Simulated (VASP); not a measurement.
# TbMnO3 (P2_1/c) in VASP: single point with PBEsol+U

Aim: the single point of TbMnO3 with PBEsol+U.

Everything below comes from runs of VASP 6.6.1. Logs are shortened: lines on timing, memory, paths and dates and some standing lists are left out, and cuts for length are marked.

## 1. The cell of the first run

The structure is monoclinic, space group P2_1/c (No. 14). The conventional cell has a = 7.376 Å, b = 5.293 Å, c = 5.865 Å, α = 90.00°, β = 90.08°, γ = 90.00°. Within 3.0 Å of Tb (site symmetry 1) lie 8 O at 2.26 to 2.58 Å. Mn (site symmetry -1) has 6 O at 1.92 to 2.23 Å within 2.5 Å. Mn (site symmetry -1) has 6 O at 1.92 to 2.23 Å within 2.5 Å. Within 2.6 Å of O (site symmetry 1) lie 2 Mn at 1.95 Å and 2 Tb at 2.26 to 2.34 Å. O (site symmetry 1) has 2 Mn at 1.92 to 2.23 Å and 1 Tb at 2.30 Å within 2.5 Å. Within 2.5 Å of O (site symmetry 1) lie 2 Mn at 1.92 to 2.23 Å and 1 Tb at 2.30 Å.

## 2. Single point, PBEsol+U, collinear spin, ferrimagnetic start

INCAR reads:

```
PREC = Accurate
ENCUT = 520
EDIFF = 1E-6
ISMEAR = 0
SIGMA = 0.02
LREAL = Auto
LASPH = True
NELM = 150
ALGO = Normal
ISIF = 2
LWAVE = False
LCHARG = False
ISPIN = 2
MAGMOM = 6 6 6 6 4 -4 4 -4 0 0 0 0 0 0 0 0 0 0 0 0
LORBIT = 11
LMAXMIX = 6
LDAU = True
LDAUTYPE = 2
LDAUL = 3 2 -1
LDAUU = 6 3.9 0
LDAUJ = 0 0 0
LDAUPRINT = 1
GGA = PS
NBANDS = 120
KPAR = 4
```

KPOINTS reads:

```
Automatic mesh
0
Gamma
  3 3 4
```

POSCAR reads:

```
TbMnO3
1.0
    5.8653307737      0.0043216052      0.0000000000
    0.0054619888      7.3762054383      0.0000000000
    0.0000000000      0.0000000000      5.2926612494
Tb Mn O
4 4 12
Direct
    0.5814862714      0.2498742886      0.5181154362
    0.4185137286      0.7501257114      0.4818845638
    0.9185137286      0.7501257114      0.0181154362
    0.0814862714      0.2498742886      0.9818845638
    0.5000000000      0.5000000000      0.0000000000
    0.5000000000      0.0000000000      0.0000000000
    0.0000000000      0.5000000000      0.5000000000
    0.0000000000      0.0000000000      0.5000000000
    0.9626142617      0.2501384462      0.3870858261
    0.0373857383      0.7498615538      0.6129141739
    0.5373857383      0.7498615538      0.8870858261
    0.4626142617      0.2501384462      0.1129141739
    0.1733186619      0.5534798061      0.2026140861
    0.8264337904      0.0534702691      0.7976972629
    0.3266813381      0.4465201939      0.7026140861
    0.6735662096      0.9465297309      0.2976972629
    0.8266813381      0.4465201939      0.7973859139
    0.1735662096      0.9465297309      0.2023027371
    0.6733186619      0.5534798061      0.2973859139
    0.3264337904      0.0534702691      0.7023027371
```

Potentials or basis: VASP PAW PBE potentials, release 64 (Tb, Mn_pv, O).

Started as:

```console
> cat potpaw_PBE.64/Tb/POTCAR potpaw_PBE.64/Mn_pv/POTCAR potpaw_PBE.64/O/POTCAR > POTCAR
> mpirun -np 4 vasp_std > vasp.out
```

OUTCAR:

```text
PREC = Accurate
   ENCUT = 520
   EDIFF = 1E-6
   ISMEAR = 0
   LREAL = Auto
   LASPH = True
   NELM = 150
   ISIF = 2
   ISPIN = 2
   LORBIT = 11
   GGA = PS

 ion  position               nearest neighbor table
   1  0.581  0.250  0.518-  12 2.26  15 2.30  20 2.30   9 2.34  14 2.52  17 2.52  16 2.58  19 2.58
                             8 3.07   7 3.07   6 3.18   5 3.18   6 3.34   5 3.34
   2  0.419  0.750  0.482-  11 2.26  19 2.30  16 2.30  10 2.34  18 2.52  13 2.52  20 2.58  15 2.58
                             8 3.07   7 3.07   6 3.18   5 3.18   6 3.34   5 3.34
   3  0.919  0.750  0.018-  10 2.26  13 2.30  18 2.30  11 2.34  16 2.52  19 2.52  14 2.58  17 2.58
                             6 3.07   5 3.07   8 3.18   7 3.18   8 3.34   7 3.34
   4  0.081  0.250  0.982-   9 2.26  17 2.30  14 2.30  12 2.34  20 2.52  15 2.52  18 2.58  13 2.58
                             6 3.07   5 3.07   8 3.18   7 3.18   8 3.34   7 3.34
   5  0.500  0.500  0.000-  15 1.92  19 1.92  11 1.95  12 1.95  17 2.23  13 2.23   3 3.07   4 3.07
                             1 3.18   2 3.18   1 3.34   2 3.34
   6  0.500  0.000  0.000-  16 1.92  20 1.92  11 1.95  12 1.95  18 2.23  14 2.23   3 3.07   4 3.07
                             1 3.18   2 3.18   1 3.34   2 3.34
   7  0.000  0.500  0.500-  13 1.92  17 1.92   9 1.95  10 1.95  15 2.23  19 2.23   1 3.07   2 3.07
                             3 3.18   4 3.18   3 3.34   4 3.34
   8  0.000  0.000  0.500-  14 1.92  18 1.92   9 1.95  10 1.95  16 2.23  20 2.23   1 3.07   2 3.07
                             3 3.18   4 3.18   3 3.34   4 3.34
   9  0.963  0.250  0.387-   7 1.95   8 1.95   4 2.26   1 2.34
  10  0.037  0.750  0.613-   7 1.95   8 1.95   3 2.26   2 2.34
  11  0.537  0.750  0.887-   5 1.95   6 1.95   2 2.26   3 2.34
  12  0.463  0.250  0.113-   5 1.95   6 1.95   1 2.26   4 2.34
  13  0.173  0.553  0.203-   7 1.92   5 2.23   3 2.30   2 2.52   4 2.58
  14  0.826  0.053  0.798-   8 1.92   6 2.23   4 2.30   1 2.52   3 2.58
  15  0.327  0.447  0.703-   5 1.92   7 2.23   1 2.30   4 2.52   2 2.58
  16  0.674  0.947  0.298-   6 1.92   8 2.23   2 2.30   3 2.52   1 2.58
  17  0.827  0.447  0.797-   7 1.92   5 2.23   4 2.30   1 2.52   3 2.58
  18  0.174  0.947  0.202-   8 1.92   6 2.23   3 2.30   2 2.52   4 2.58
  19  0.673  0.553  0.297-   5 1.92   7 2.23   2 2.30   3 2.52   1 2.58
  20  0.326  0.053  0.702-   6 1.92   8 2.23   1 2.30   4 2.52   2 2.58

  LATTYP: Found a simple monoclinic cell.
 ALAT       =     5.8653323658
 B/A-ratio  =     0.9023633989
 C/A-ratio  =     1.2575941141
 COS(beta)  =    -0.0014772918

  Lattice vectors:

 A1 = (   5.8653307737,   0.0043216052,   0.0000000000)
 A2 = (   0.0000000000,   0.0000000000,   5.2926612494)
 A3 = (  -0.0054619888,  -7.3762054383,   0.0000000000)

Analysis of symmetry for initial positions (statically):
=====================================================================
 Subroutine PRICEL returns:
 Original cell was already a primitive cell.

 Routine SETGRP: Setting up the symmetry group for a
 simple monoclinic supercell.

 Subroutine GETGRP returns: Found  4 space group operations
 (whereof  2 operations were pure point group operations)
 out of a pool of  4 trial point group operations.

The static configuration has the point symmetry S_2 .
 The point group associated with its full space group is C_2h.

Analysis of symmetry for dynamics (positions and initial velocities):
=====================================================================
 Subroutine PRICEL returns:
 Original cell was already a primitive cell.

 Routine SETGRP: Setting up the symmetry group for a
 simple monoclinic supercell.

 Subroutine GETGRP returns: Found  4 space group operations
 (whereof  2 operations were pure point group operations)
 out of a pool of  4 trial point group operations.

The dynamic configuration has the point symmetry S_2 .
[... 165 lines left out ...]
   LORBIT       =     11    0 simple, 1 ext, 2 COOP (PROOUT), +10 PAW based schemes
 LDA+U is selected, type is set to LDAUTYPE =  2
   angular momentum for each species LDAUL =     3    2   -1
   U (eV)           for each species LDAUU =   6.0  3.9  0.0
   J (eV)           for each species LDAUJ =   0.0  0.0  0.0
   GGA     = PS    functional components
   LHFCALC =     F    Hartree Fock is set to
   AEXX    =    0.0000 exact exchange contribution
   IVDW    =     0    specifies the selected vdW correction
   LEPSILON=     F    determine dielectric tensor
   LRPA    =     F    only Hartree local field effects (RPA)
 spin polarized calculation
 Gauss-broadening in eV      SIGMA  =   0.02
  energy-cutoff  :      520.00
  volume of cell :      228.98
 maximum number of plane-waves:      6188
 NGX is ok and might be reduce to    48
   NGX = 21   NGY = 27   NGZ = 19

atom =   1  type =  1  l = 3

 onsite density matrix

spin component  1
[... 280 lines left out ...]
  o =  0.0463  v = -0.7123 -0.2787  0.5129  0.3875  0.0420  0.0000  0.0000  0.0000  0.0000  0.0000      0.0000  0.0000  0.0000  0.0000  0.0000  0.0000  0.0000  0.0000  0.0000  0.0000
  o =  0.0610  v = -0.2304 -0.5690 -0.4575 -0.2896  0.5745  0.0000  0.0000  0.0000  0.0000  0.0000      0.0000  0.0000  0.0000  0.0000  0.0000  0.0000  0.0000  0.0000  0.0000  0.0000
  o =  0.0790  v = -0.5928  0.6257 -0.5060  0.0306 -0.0057  0.0000  0.0000  0.0000  0.0000  0.0000      0.0000  0.0000  0.0000  0.0000  0.0000  0.0000  0.0000  0.0000  0.0000  0.0000
  o =  0.1288  v =  0.2929  0.2066 -0.0530  0.6893  0.6273  0.0000  0.0000  0.0000  0.0000  0.0000      0.0000  0.0000  0.0000  0.0000  0.0000  0.0000  0.0000  0.0000  0.0000  0.0000
  o =  0.2606  v = -0.0474  0.4055  0.5184 -0.5384  0.5241  0.0000  0.0000  0.0000  0.0000  0.0000      0.0000  0.0000  0.0000  0.0000  0.0000  0.0000  0.0000  0.0000  0.0000  0.0000
  o =  0.5010  v =  0.0000  0.0000  0.0000  0.0000  0.0000  0.0443 -0.4261 -0.5315  0.5331 -0.4998      0.0000  0.0000  0.0000  0.0000  0.0000  0.0000  0.0000  0.0000  0.0000  0.0000
  o =  0.9468  v =  0.0000  0.0000  0.0000  0.0000  0.0000  0.7961  0.5185  0.0146  0.0802 -0.3013      0.0000  0.0000  0.0000  0.0000  0.0000  0.0000  0.0000  0.0000  0.0000  0.0000
  o =  0.9531  v =  0.0000  0.0000  0.0000  0.0000  0.0000 -0.2600  0.0382  0.7551  0.3425 -0.4934      0.0000  0.0000  0.0000  0.0000  0.0000  0.0000  0.0000  0.0000  0.0000  0.0000
  o =  0.9611  v =  0.0000  0.0000  0.0000  0.0000  0.0000 -0.4770  0.7267 -0.3208  0.3690  0.0730      0.0000  0.0000  0.0000  0.0000  0.0000  0.0000  0.0000  0.0000  0.0000  0.0000
  o =  0.9661  v =  0.0000  0.0000  0.0000  0.0000  0.0000  0.2630 -0.1418  0.2103  0.6752  0.6408      0.0000  0.0000  0.0000  0.0000  0.0000  0.0000  0.0000  0.0000  0.0000  0.0000

 number of electron     199.9999980 magnetization      24.0000091

 Free energy of the ion-electron system (eV)
  ---------------------------------------------------
  ext. energy  EPLUGINS =         0.00000000
  ---------------------------------------------------
  free energy    TOTEN  =      -183.91676906 eV

  energy without entropy =     -183.91676906  energy(sigma->0) =     -183.91676906

 E-fermi :   4.4141     XC(G=0): -12.1143

 val. band max:        4.3254254340   @ k =   0.0000   0.3333   0.2500
 cond. band min:       5.7041950927   @ k =   0.0000   0.0000   0.0000
 fundamental gap:      1.3787696587
 Fermi energy:         4.4141339340

 spin component 1

 k-point     1 :       0.0000    0.0000    0.0000
  band No.  band energies     occupation
      1     -45.6755      1.00000
      2     -45.6747      1.00000
      3     -45.6054      1.00000
      4     -45.6046      1.00000
      5     -45.3465      1.00000
      6     -45.3449      1.00000
[... 1714 lines left out ...]
    111       3.8927      1.00000
    112       3.8927      1.00000
 Fermi energy:         4.4141339340

 spin component 2

 k-point     1 :       0.0000    0.0000    0.0000
  band No.  band energies     occupation
      1     -45.7173      1.00000
      2     -45.7166      1.00000
      3     -45.6445      1.00000
      4     -45.6438      1.00000
      5     -45.3866      1.00000
      6     -45.3850      1.00000
[... 1714 lines left out ...]
    111       8.9229      0.00000
    112       8.9229      0.00000
 [bands above 112 left out]

------------------------ aborting loop because EDIFF is reached ----------------------------------------

  FORCE on cell =-STRESS in cart. coord.  units (eV):
  Direction    XX          YY          ZZ          XY          YZ          ZX
  --------------------------------------------------------------------------------------
  -------------------------------------------------------------------------------------
  Total       -0.8712437      0.3113003      0.7643105     -0.1394836      0.0000000      0.0000000
  in kB       -6.0960831      2.1781649      5.3478723     -0.9759652      0.0000000      0.0000000
  external PRESSURE =       0.4766513 kB  Pullay stress =       0.0000000 kB

 VOLUME and BASIS-vectors are now :
 -----------------------------------------------------------------------------
  energy-cutoff  :      520.00
  volume of cell :      228.98
      direct lattice vectors                 reciprocal lattice vectors
     5.865330774  0.004321605  0.000000000     0.170493461 -0.000126248  0.000000000
     0.005461989  7.376205438  0.000000000    -0.000099889  0.135571135  0.000000000
     0.000000000  0.000000000  5.292661249     0.000000000  0.000000000  0.188940866

 POSITION                                       TOTAL-FORCE (eV/Angst)
 -----------------------------------------------------------------------------------
      3.41197      1.84564      2.74221         0.104823     -0.019466     -0.018792
      2.45882      5.53489      2.55045        -0.104823      0.019466      0.018792
      5.39148      5.53705      0.09588        -0.104823      0.019466     -0.018792
      0.47931      1.84348      5.19678         0.104823     -0.019466      0.018792
      2.93540      3.69026      0.00000         0.000000      0.000000     -0.000000
      2.93267      0.00216      0.00000         0.000000      0.000000     -0.000000
[... 12 lines left out ...]
      3.95226      4.08549      1.57396         0.092720     -0.046072      0.039383
      1.91493      0.39582      3.71705        -0.074345     -0.030991     -0.030389
 -----------------------------------------------------------------------------------
    total drift:                                0.000000      0.000000     -0.000000

  FREE ENERGIE OF THE ION-ELECTRON SYSTEM (eV)
  ---------------------------------------------------
  free  energy   TOTEN  =      -183.9167690552 eV

  energy  without entropy=     -183.9167690552  energy(sigma->0) =     -183.91676906

 total charge

# of ion       s       p       d       f       tot
--------------------------------------------------
    1        2.032   5.681   0.482   8.002  16.197
    2        2.032   5.681   0.482   8.002  16.197
    3        2.032   5.681   0.482   8.002  16.197
    4        2.032   5.681   0.482   8.002  16.197
    5        0.304   6.359   4.877   0.000  11.540
    6        0.304   6.358   4.876   0.000  11.539
[... 12 lines left out ...]
   19        1.554   3.459   0.000   0.000   5.013
   20        1.554   3.459   0.000   0.000   5.013
--------------------------------------------------
tot         27.989  89.818  21.436  32.008 171.250

 magnetization (x)

# of ion       s       p       d       f       tot
--------------------------------------------------
    1       -0.004  -0.056   0.030   5.924   5.895
    2       -0.004  -0.056   0.030   5.924   5.895
    3       -0.004  -0.056   0.030   5.924   5.895
    4       -0.004  -0.056   0.030   5.924   5.895
    5        0.028   0.033   3.744   0.000   3.805
    6       -0.028  -0.033  -3.747   0.000  -3.808
[... 12 lines left out ...]
   19        0.005   0.006   0.000   0.000   0.011
   20       -0.007  -0.028   0.000   0.000  -0.035
--------------------------------------------------
tot         -0.028  -0.349   0.117  23.697  23.437
```

It took 35 min on 4 MPI ranks of Intel Xeon 6975P-C (Granite Rapids), shared host; peak memory 0.78 GiB.

Results:

```
Free energy                                           : -183.9168 eV
Pressure                                              : 0.0 GPa
Largest force                                         : 0.111 eV/Å
Band gap on the k mesh                                : 1.38 eV, indirect (least direct gap 1.53 eV)
Net moment                                            : 24.00 μB per cell
Site moments                                          : Tb +5.89; Mn +3.81, -3.81; O -0.01, +0.01, -0.04 μB
Valence electrons inside the program's atomic spheres : Tb 16.20; Mn 11.54; O 5.05, 5.01
```

Forces on the atoms (eV/Å):
```
Tb   0.105 -0.019 -0.019
Tb  -0.105  0.019  0.019
Tb  -0.105  0.019 -0.019
Tb   0.105 -0.019  0.019
Mn   0.000  0.000  0.000
Mn   0.000  0.000  0.000
Mn   0.000  0.000  0.000
Mn   0.000  0.000  0.000
O    0.001 -0.020  0.059
O   -0.001  0.020 -0.059
O   -0.001  0.020  0.059
O    0.001 -0.020 -0.059
O    0.093 -0.046 -0.039
O   -0.074 -0.031  0.030
O   -0.093  0.046 -0.039
O    0.074  0.031  0.030
O   -0.093  0.046  0.039
O    0.074  0.031 -0.030
O    0.093 -0.046  0.039
O   -0.074 -0.031 -0.030
```

Eigenvalues of the final occupation matrices:
| site | spin | trace | eigenvalues |
| --- | --- | --- | --- |
| site 1 f | 1 | 6.97 | 0.99 0.99 0.99 1.00 1.00 1.00 1.00 |
| site 1 f | 2 | 1.04 | 0.00 0.01 0.01 0.01 0.01 0.01 0.99 |
| site 2 f | 1 | 6.97 | 0.99 0.99 0.99 1.00 1.00 1.00 1.00 |
| site 2 f | 2 | 1.04 | 0.00 0.01 0.01 0.01 0.01 0.01 0.99 |
| site 3 f | 1 | 6.97 | 0.99 0.99 0.99 1.00 1.00 1.00 1.00 |
| site 3 f | 2 | 1.04 | 0.00 0.01 0.01 0.01 0.01 0.01 0.99 |
| site 4 f | 1 | 6.97 | 0.99 0.99 0.99 1.00 1.00 1.00 1.00 |
| site 4 f | 2 | 1.04 | 0.00 0.01 0.01 0.01 0.01 0.01 0.99 |
| site 5 d | 1 | 4.33 | 0.50 0.95 0.95 0.96 0.97 |
| site 5 d | 2 | 0.58 | 0.05 0.06 0.08 0.13 0.26 |
| site 6 d | 1 | 0.58 | 0.05 0.06 0.08 0.13 0.26 |
| site 6 d | 2 | 4.33 | 0.50 0.95 0.95 0.96 0.97 |

Caveat: the magnetic or orbital state may not be the lowest; the PAW data sets were made with another functional, which shifts forces and pressure a little; spin-orbit coupling is left out, which moves the levels of the heavy elements. A k mesh can miss the band edges.
